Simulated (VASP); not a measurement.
## LuPb: pressure against volume, fitted and tested on a withheld row

System: LuPb, 1 Pb and 1 Lu in the cell, space group Fm-3m. It takes the structure of a Materials Project entry for SbPb (space group 225 there), with some of its atoms replaced by other elements, volume scaled by an estimate. From the study “LuPb with PBE: from relaxation to properties”.

Method: PBE, 4f electrons in the core; plane waves and PAW (Pb_d, Lu_3); invented cell (VASP 6.6.1). Settings shared by all rows: PAW datasets (Pb_d, Lu_3), PAW release PBE 64, 6×6×6 k-mesh, ENCUT 400 eV, ISMEAR 1, SIGMA 0.2 eV. The k-sampling is coarse for a metal, so the Fermi level, pressures and the shape of the cell carry errors. With an odd electron count and no spin the cell is a metal by construction. All values are for a static lattice at zero temperature.

Each row is one run; the cell is scaled evenly and the fractional positions agree within 0.0002.

Computed values, one withheld:

```
volume (Å³/atom)  pressure (GPa)
          28.029           3.634
          28.625           2.288
          29.222           1.085
          29.818               ?
          30.415          -0.966
          31.011          -1.832
          31.607          -2.615
```

Q: Fit the rows given and predict the pressure at volume = 29.818 Å³/atom.

**Law.** The bulk modulus is B = −dP/d ln V, and it changes with volume, so the pressure is fitted as a parabola in u = ln(V/29.818). In symbols, P = c0 + c1 u + c2 u², with pressure in GPa.

**Fit.** Least squares on 6 rows gives c0 = 0.0037383, c1 = -51.4817 and c2 = 114.387.

```
volume (Å³/atom)          u  computed      fit  computed − fit
          28.029  -0.061873     3.634   3.6269          0.0071
          28.625  -0.040832     2.288   2.2965         -0.0085
          29.222   -0.02019     1.085   1.0898         -0.0048
          30.415   0.019824    -0.966  -0.9719          0.0059
          31.011    0.03923    -1.832  -1.8398          0.0078
          31.607   0.058266    -2.615  -2.6076         -0.0074
```

At V = 29.818, where u = 0, the slope gives B = −dP/d ln V = 51.5 GPa. The fit crosses zero pressure at u = 7.3e-5, V = 29.82 Å³/atom.

**Prediction.** At volume = 29.818 Å³/atom, u = 0, so the law predicts 0.0037 GPa. The computed value is 0.028 GPa, 0.0243 above the prediction. The row lies between fitted rows, so this is an interpolation. The miss is 3.4 times the rms residual of the fit, 0.0070.

Measured cost of this study's runs, whether or not they are used above (VASP, SCF, PBE, LuPb, 2 atoms, k-mesh 6×6×6, cutoff 400 eV): 6 runs, 4.4 to 6 s each, on 1 MPI rank of Intel Xeon 6975P-C (Granite Rapids), shared host.

[Lines on the potential files, build, host, timing and source positions are cut from VASP's logs without a mark.]

[Logs are printed without paths, hosts, clocks, repeated set-up lines and the standing remarks that a program may print on its own settings, such as how far it seeks lower states.]

[Hosts, paths, dates, database ids (printed as entryN), source tags and the programs' standing remarks are cut or masked in the printed files.]

[A measured line is paired with the nearest computed mode of its activity, which favours agreement.]

[In band tables of VASP the shares of atoms and orbitals are scaled to a sum of 1 inside the atoms' spheres.]
